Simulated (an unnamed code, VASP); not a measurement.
# One calculation of Al12H35Br (a cell with a defect), two programs

```
Al H Br
1.0
     0.00000    7.34038    5.74767
     5.37912    0.00000    5.74767
     5.37912    7.34038    0.00000
Al H Br
12 35 1
Direct
  0.10106 0.89894 0.81328
  0.60106 0.39894 0.31328
  0.89894 0.10106 0.18672
  0.39894 0.60106 0.68672
  0.43672 0.06328 0.14894
  0.93672 0.56328 0.64894
  0.00000 0.50000 0.00000
  0.50000 0.00000 0.50000
  0.06328 0.43672 0.35106
  0.56328 0.93672 0.85106
  0.25000 0.75000 0.25000
  0.75000 0.25000 0.75000
  0.04258 0.25577 0.04145
  0.54258 0.75577 0.54145
  0.26986 0.73014 0.86805
  0.48762 0.01238 0.31328
  0.98762 0.51238 0.81328
  0.25577 0.04258 0.66020
  0.75577 0.54258 0.16020
  0.06328 0.93672 0.23762
  0.56328 0.43672 0.73762
  0.38195 0.11805 0.98014
  0.88195 0.61805 0.48014
  0.29145 0.91020 0.29258
  0.79145 0.41020 0.79258
  0.11805 0.38195 0.51986
  0.61805 0.88195 0.01986
  0.01238 0.48762 0.18672
  0.51238 0.98762 0.68672
  0.00000 0.00000 0.00000
  0.50000 0.50000 0.50000
  0.23014 0.76986 0.63195
  0.73014 0.26986 0.13195
  0.93672 0.06328 0.76238
  0.43672 0.56328 0.26238
  0.91020 0.29145 0.50577
  0.41020 0.79145 0.00577
  0.58980 0.20855 0.99423
  0.08980 0.70855 0.49423
  0.45742 0.24423 0.45855
  0.95742 0.74423 0.95855
  0.20855 0.58980 0.20742
  0.70855 0.08980 0.70742
  0.24423 0.45742 0.83980
  0.74423 0.95742 0.33980
  0.25000 0.25000 0.25000
  0.75000 0.75000 0.75000
  0.76986 0.23014 0.36805
```

Alike in both runs: task electric field gradients; functional PBE; k mesh 3 × 3 × 3; occupations fermi-dirac, width 0.01 eV; no spin polarisation.

```csv
,VASP,unnamed code
version,VASP 6.6.1,unnamed code
potentials or method,"VASP PAW PBE potentials, release 64 (Al, H, Br)","plane-wave PAW, scalar-relativistic"
plane-wave cutoff (eV),520,420
valence electrons in the cell,78,78
```

```csv
,VASP,unnamed code,unnamed code less VASP
gap on the k mesh at the Fermi level (eV),3.50,3.52,+0.014
pressure (GPa),13.1,13.2,+0.11
largest component of the traceless stress (GPa),9.23,9.17,-0.064
rms of the force components (eV/Å),3.814,3.792,-0.0221
Vzz of the field gradient on the site that differs most (V/Å²),94.6,-68.9,-163.56
```

One of these differences is far larger than is usual between the two programs; its cause wasn't traced.

A hybrid or GW would open this gap; PBE tends to underestimate it.

How long it took:

- unnamed code: 148 s of wall time on 1 thread of an Arm Neoverse N1, started by `dft run input.yaml --threads 1 --pin off --max-ram 2560MiB --backend cpu --events-out ev --progress --plain --runs-dir out`.

Each time is that of a single run on a shared host, so it is rough. A run may also have computed things that aren't shown. The unnamed code was a development build. These times show the scale of the cost.
